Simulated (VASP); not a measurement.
# TiAu (P-6m2) in VASP: notebook

The runs below take TiAu through single point, with PBEsol.

Everything below comes from runs of VASP 6.6.1. Logs are shortened: lines on timing, memory, paths and dates and some standing lists are left out, and cuts for length are marked.

**1. The structure**

It takes space group P-6m2 (No. 187, hexagonal). The conventional cell has a = 2.926 Å, b = 2.926 Å, c = 4.461 Å, α = 90.00°, β = 90.00°, γ = 120.00°. Ti (site symmetry -6m2) is surrounded by 6 Au at 2.80 Å and 6 Ti at 2.93 Å. Around Au (site symmetry -6m2) lie 6 Ti at 2.80 Å and 6 Au at 2.93 Å.

Measurements of this composition are mostly on another form, of space group No. 51.

**2. Single point, PBEsol**

Input file INCAR:

```
  PREC = Accurate
  ENCUT = 520
  EDIFF = 1E-6
  ISMEAR = -1
  SIGMA = 0.05
  LREAL = False
  LASPH = True
  NELM = 60
  ALGO = Normal
  ISIF = 2
  LWAVE = False
  LCHARG = False
  GGA = PS
  NBANDS = 18
```

Input file KPOINTS:

```
Automatic mesh
0
Gamma
  11 11 6
```

Input file POSCAR:

```
TiAu
1.0
    2.9255104036      0.0000000000      0.0000000000
   -1.4627552018      2.5335662465      0.0000000000
    0.0000000000      0.0000000000      4.4610527716
Ti Au
1 1
Direct
    0.0000000000      0.0000000000      0.0000000000
    0.3333333333      0.6666666667      0.5000000000
```

Potentials or basis: VASP PAW PBE potentials, release 64 (Ti_sv, Au).

Command:

```console
cat potpaw_PBE.64/Ti_sv/POTCAR potpaw_PBE.64/Au/POTCAR > POTCAR
mpirun -np 1 vasp_std > vasp.out
```

OUTCAR:

```text
PREC = Accurate
   ENCUT = 520
   EDIFF = 1E-6
   ISMEAR = -1
   LREAL = False
   LASPH = True
   NELM = 60
   ISIF = 2
   GGA = PS

 ion  position               nearest neighbor table
   1  0.000  0.000  0.000-   2 2.80   2 2.80   2 2.80   2 2.80   2 2.80   2 2.80
   2  0.333  0.667  0.500-   1 2.80   1 2.80   1 2.80   1 2.80   1 2.80   1 2.80

  LATTYP: Found a hexagonal cell.
 ALAT       =     2.9255104036
 C/A-ratio  =     1.5248801598

  Lattice vectors:

 A1 = (   2.9255104036,   0.0000000000,   0.0000000000)
 A2 = (  -1.4627552018,   2.5335662465,   0.0000000000)
 A3 = (   0.0000000000,   0.0000000000,   4.4610527716)

Analysis of symmetry for initial positions (statically):
=====================================================================
 Subroutine PRICEL returns:
 Original cell was already a primitive cell.

 Routine SETGRP: Setting up the symmetry group for a
 hexagonal supercell.

 Subroutine GETGRP returns: Found 12 space group operations
 (whereof 12 operations were pure point group operations)
 out of a pool of 24 trial point group operations.

The static configuration has the point symmetry D_3h.

Analysis of symmetry for dynamics (positions and initial velocities):
=====================================================================
 Subroutine PRICEL returns:
 Original cell was already a primitive cell.

 Routine SETGRP: Setting up the symmetry group for a
 hexagonal supercell.

 Subroutine GETGRP returns: Found 12 space group operations
 (whereof 12 operations were pure point group operations)
 out of a pool of 24 trial point group operations.

The dynamic configuration has the point symmetry D_3h.

 Subroutine INISYM returns: Found 12 space group operations
 (whereof 12 operations are pure point group operations),
 and found     1 'primitive' translations

----------------------------------------------------------------------------------------

                                     Primitive cell

  volume of cell :      33.0652

  direct lattice vectors                    reciprocal lattice vectors
     2.925510404  0.000000000  0.000000000     0.341820695  0.197350277  0.000000000
    -1.462755202  2.533566246  0.000000000     0.000000000  0.394700554  0.000000000
     0.000000000  0.000000000  4.461052772     0.000000000  0.000000000  0.224162334

  length of vectors
     2.925510404  2.925510333  4.461052772     0.394700544  0.394700554  0.224162334

  position of ions in fractional coordinates (direct lattice)
     0.000000000  0.000000000  0.000000000
     0.333333333  0.666666667  0.500000000

  ion indices of the primitive-cell ions
   primitive index   ion index
                 1           1
                 2           2

----------------------------------------------------------------------------------------

 KPOINTS: Automatic mesh

Automatic generation of k-mesh.
 Grid dimensions read from file:
 generate k-points for:   11   11    6

 Generating k-lattice:

  Cartesian coordinates                     Fractional coordinates (reciprocal lattice)
     0.031074609  0.017940934  0.000000000     0.090909091  0.000000000  0.000000000
     0.000000000  0.035881869  0.000000000     0.000000000  0.090909091  0.000000000
     0.000000000  0.000000000  0.037360389     0.000000000  0.000000000  0.166666667

  Length of vectors
     0.035881868  0.035881869  0.037360389

  Shift w.r.t. Gamma in fractional coordinates (k-lattice)
     0.000000000  0.000000000  0.000000000

 Subroutine IBZKPT returns following result:
 ===========================================

 Found     64 irreducible k-points:

 Following reciprocal coordinates:
            Coordinates               Weight
  0.000000  0.000000  0.000000      1.000000
  0.090909  0.000000  0.000000      6.000000
  0.181818  0.000000  0.000000      6.000000
  0.272727  0.000000  0.000000      6.000000
  0.363636  0.000000  0.000000      6.000000
  0.454545  0.000000  0.000000      6.000000
[... 16 lines left out ...]
  0.090909  0.090909  0.166667     12.000000
  0.181818  0.090909  0.166667     24.000000
 [... further k-points ...]
   k-points           NKPTS =     64   k-points in BZ     NKDIM =     64   number of bands    NBANDS=     18
   number of dos      NEDOS =    301   number of ions     NIONS =      2
   total plane-waves  NPLWV =  20736
   dimension x,y,z NGX =    24 NGY =   24 NGZ =   36
   dimension x,y,z NGXF=    48 NGYF=   48 NGZF=   72
   ions per type =               1   1
   NGX,Y,Z   is equivalent  to a cutoff of  13.64, 13.64, 13.42 a.u.
   NGXF,Y,Z  is equivalent  to a cutoff of  27.28, 27.28, 26.83 a.u.
 SYSTEM =  unknown system
   PREC   = accura    normal or accurate (medium, high low for compatibility)
   ISTART =      0    job   : 0-new  1-cont  2-samecut
   ICHARG =      2    charge: 1-file 2-atom 10-const
   ISPIN  =      1    spin polarized calculation?
   LNONCOLLINEAR =      F non collinear calculations
   LSORBIT =      F    spin-orbit coupling
   LASPH  =      T    aspherical Exc in radial PAW
   ENCUT  =  520.0 eV  38.22 Ry    6.18 a.u.   5.44  5.44  8.29*2*pi/ulx,y,z
   NELM   =     60;   NELMIN=  2; NELMDL= -5     # of ELM steps
   EDIFF  = 0.1E-05   stopping-criterion for ELM
   LREAL  =      F    real-space projection
   EDIFFG = 0.1E-04   stopping-criterion for IOM
   NSW    =      0    number of steps for IOM
   IBRION =     -1    ionic relax: 0-MD 1-quasi-New 2-CG
   NFREE  =      0    steps in history (QN), initial steepest desc. (CG)
   ISIF   =      2    stress and relaxation
   ISYM   =      2    0-nonsym 1-usesym 2-fastsym
   POTIM  = 0.5000    time-step for ionic-motion
   TEBEG  =    0.0;   TEEND  =   0.0 temperature during run
   PSTRESS=    0.0 pullay stress
   NELECT =      23.0000    total number of electrons
   NUPDOWN=      -1.0000    fix difference up-down
   EMIN   =  10.00;   EMAX   =-10.00  energy-range for DOS
   EFERMI =   0.00;   METHOD = LEGACY
   ISMEAR =    -1;   SIGMA  =   0.05  broadening in eV -4-tet -1-fermi 0-gaus
   EFERMI_NEDOS =   21; number of points for ismear=-14 and -15
   IALGO  =     38    algorithm
   IMIX   =      4    mixing-type and parameters
     AMIX     =   0.40;   BMIX     =  1.00
     AMIX_MAG =   1.60;   BMIX_MAG =  1.00
  volume/ion in A,a.u.               =      16.53       111.57
  Fermi-wavevector in a.u.,A,eV,Ry     =   1.450531  2.741106 28.627205  2.104040
  Thomas-Fermi vector in A             =   2.568132
   LORBIT       =      0    0 simple, 1 ext, 2 COOP (PROOUT), +10 PAW based schemes
   GGA     = PS    functional components
   LHFCALC =     F    Hartree Fock is set to
   AEXX    =    0.0000 exact exchange contribution
   IVDW    =     0    specifies the selected vdW correction
   LEPSILON=     F    determine dielectric tensor
   LRPA    =     F    only Hartree local field effects (RPA)
 non-spin polarized calculation
  energy-cutoff  :      520.00
  volume of cell :       33.07
 maximum number of plane-waves:       916
 NGX is ok and might be reduce to    24
   NGX = 11   NGY = 11   NGZ = 17

 number of electron      22.9999994 magnetization

 Free energy of the ion-electron system (eV)
  ---------------------------------------------------
  ext. energy  EPLUGINS =         0.00000000
  ---------------------------------------------------
  free energy    TOTEN  =       -12.62328709 eV

  energy without entropy =      -12.59537139  energy(sigma->0) =      -12.60932924

 E-fermi :   9.5332     XC(G=0): -12.4719

 val. band max:        9.5314485535   @ k =   0.0000   0.0000   0.1667
 cond. band min:       9.5338354926   @ k =   0.0909   0.0000   0.5000
 fundamental gap:      0.0023869391
 Fermi energy:         9.5332292768

 k-point     1 :       0.0000    0.0000    0.0000
  band No.  band energies     occupation
      1     -47.1540      2.00000
      2     -23.6188      2.00000
      3     -23.1900      2.00000
      4     -23.1900      2.00000
      5       0.4301      2.00000
      6       3.0919      2.00000
[... 10 lines left out ...]
     17      16.5167      0.00000
     18      23.5718      0.00000

 k-point     2 :       0.0909    0.0000    0.0000
  band No.  band energies     occupation
      1     -47.1479      2.00000
      2     -23.6133      2.00000
      3     -23.2301      2.00000
      4     -23.1991      2.00000
      5       0.6867      2.00000
      6       3.2054      2.00000
[... 10 lines left out ...]
     17      16.5003      0.00000
     18      23.5703      0.00000

 k-point     3 :       0.1818    0.0000    0.0000
  band No.  band energies     occupation
      1     -47.1316      2.00000
      2     -23.5985      2.00000
      3     -23.3367      2.00000
      4     -23.2233      2.00000
      5       1.4006      2.00000
      6       3.4676      2.00000
[... 10 lines left out ...]
     17      16.4608      0.00000
     18      21.5737      0.00000

 k-point     4 :       0.2727    0.0000    0.0000
  band No.  band energies     occupation
      1     -47.1101      2.00000
      2     -23.5791      2.00000
      3     -23.4743      2.00000
      4     -23.2548      2.00000
      5       2.2745      2.00000
      6       3.6376      2.00000
[... 10 lines left out ...]
     17      16.4539      0.00000
     18      18.5668      0.00000

 k-point     5 :       0.3636    0.0000    0.0000
  band No.  band energies     occupation
      1     -47.0902      2.00000
      2     -23.5988      2.00000
      3     -23.5611      2.00000
      4     -23.2836      2.00000
      5       2.5884      2.00000
      6       3.7441      2.00000
[... 10 lines left out ...]
     17      16.6614      0.00000
     18      16.8132      0.00000

 k-point     6 :       0.4545    0.0000    0.0000
  band No.  band energies     occupation
      1     -47.0784      2.00000
      2     -23.6719      2.00000
      3     -23.5504      2.00000
      4     -23.3007      2.00000
      5       2.5370      2.00000
      6       3.4912      2.00000
[... 10 lines left out ...]
     17      17.0534      0.00000
     18      18.1386      0.00000

 k-point     7 :       0.0909    0.0909    0.0000
  band No.  band energies     occupation
      1     -47.1367      2.00000
      2     -23.6032      2.00000
      3     -23.3010      2.00000
      4     -23.2182      2.00000
      5       1.1778      2.00000
      6       3.4051      2.00000
[... 10 lines left out ...]
     17      16.4735      0.00000
     18      22.7790      0.00000

 k-point     8 :       0.1818    0.0909    0.0000
  band No.  band energies     occupation
      1     -47.1178      2.00000
      2     -23.5860      2.00000
      3     -23.4169      2.00000
      4     -23.2522      2.00000
      5       2.0406      2.00000
      6       3.6548      2.00000
[... 10 lines left out ...]
     17      16.4606      0.00000
     18      20.0409      0.00000
[... 229 lines left out ...]
     17      17.8894      0.00000
     18      21.7223      0.00000

 k-point    20 :       0.2727    0.0000    0.1667
  band No.  band energies     occupation
      1     -47.1100      2.00000
      2     -23.5808      2.00000
      3     -23.4736      2.00000
      4     -23.2550      2.00000
      5       2.3744      2.00000
      6       3.6873      2.00000
[... 10 lines left out ...]
     17      17.9776      0.00000
     18      19.0658      0.00000

 k-point    21 :       0.3636    0.0000    0.1667
  band No.  band energies     occupation
      1     -47.0902      2.00000
      2     -23.5980      2.00000
      3     -23.5616      2.00000
      4     -23.2839      2.00000
      5       2.6085      2.00000
      6       3.5748      2.00000
[... 10 lines left out ...]
     17      16.1442      0.00000
     18      18.8750      0.00000

 k-point    22 :       0.4545    0.0000    0.1667
  band No.  band energies     occupation
      1     -47.0784      2.00000
      2     -23.6709      2.00000
      3     -23.5504      2.00000
      4     -23.3010      2.00000
      5       2.5455      2.00000
      6       3.3717      2.00000
[... 10 lines left out ...]
     17      16.0776      0.00000
     18      18.4746      0.00000

 k-point    23 :       0.0909    0.0909    0.1667
  band No.  band energies     occupation
      1     -47.1365      2.00000
      2     -23.6063      2.00000
      3     -23.3008      2.00000
      4     -23.2183      2.00000
      5       1.3556      2.00000
      6       3.5029      2.00000
[... 10 lines left out ...]
     17      17.8438      0.00000
     18      22.8556      0.00000

 k-point    24 :       0.1818    0.0909    0.1667
  band No.  band energies     occupation
      1     -47.1177      2.00000
      2     -23.5882      2.00000
      3     -23.4164      2.00000
      4     -23.2524      2.00000
      5       2.1858      2.00000
      6       3.7215      2.00000
[... 10 lines left out ...]
     17      18.0547      0.00000
     18      20.3069      0.00000

 [... further k-points ...]
[... 5 lines left out ...]
  --------------------------------------------------------------------------------------
  -------------------------------------------------------------------------------------
  Total        0.0303351      0.0303351      0.4519725      0.0000000      0.0000000      0.0000000
  in kB        1.4698880      1.4698879     21.9003641      0.0000000      0.0000000      0.0000000
  external PRESSURE =       8.2800467 kB  Pullay stress =       0.0000000 kB

 VOLUME and BASIS-vectors are now :
 -----------------------------------------------------------------------------
  energy-cutoff  :      520.00
  volume of cell :       33.07
      direct lattice vectors                 reciprocal lattice vectors
     2.925510404  0.000000000  0.000000000     0.341820695  0.197350277  0.000000000
    -1.462755202  2.533566246  0.000000000     0.000000000  0.394700554  0.000000000
     0.000000000  0.000000000  4.461052772     0.000000000  0.000000000  0.224162334

 POSITION                                       TOTAL-FORCE (eV/Angst)
 -----------------------------------------------------------------------------------
      0.00000      0.00000      0.00000        -0.000000     -0.000000      0.000000
     -0.00000      1.68904      2.23053         0.000000      0.000000      0.000000
 -----------------------------------------------------------------------------------
    total drift:                                0.000000     -0.000000     -0.000000

  FREE ENERGIE OF THE ION-ELECTRON SYSTEM (eV)
  ---------------------------------------------------
  free  energy   TOTEN  =       -12.6232870908 eV

  energy  without entropy=      -12.5953713917  energy(sigma->0) =      -12.60932924
```

It took 29 s on 1 thread of Intel Xeon Platinum 8259CL at 2.50GHz (Skylake/Cascade Lake), shared host; peak memory 0.18 GiB.

Results:

| Property | Result |
| --- | --- |
| Free energy | -12.6233 eV |
| Pressure | 0.8 GPa |
| Band gap on the k mesh | none (metal or under the smearing width) |

Stress tensor (GPa, compression positive):
```
0.15 0.00 0.00
0.00 0.15 0.00
0.00 0.00 2.19
```

Caveat: the PAW data sets were made with another functional, which shifts forces and pressure a little.

[end of part 1 of 2]
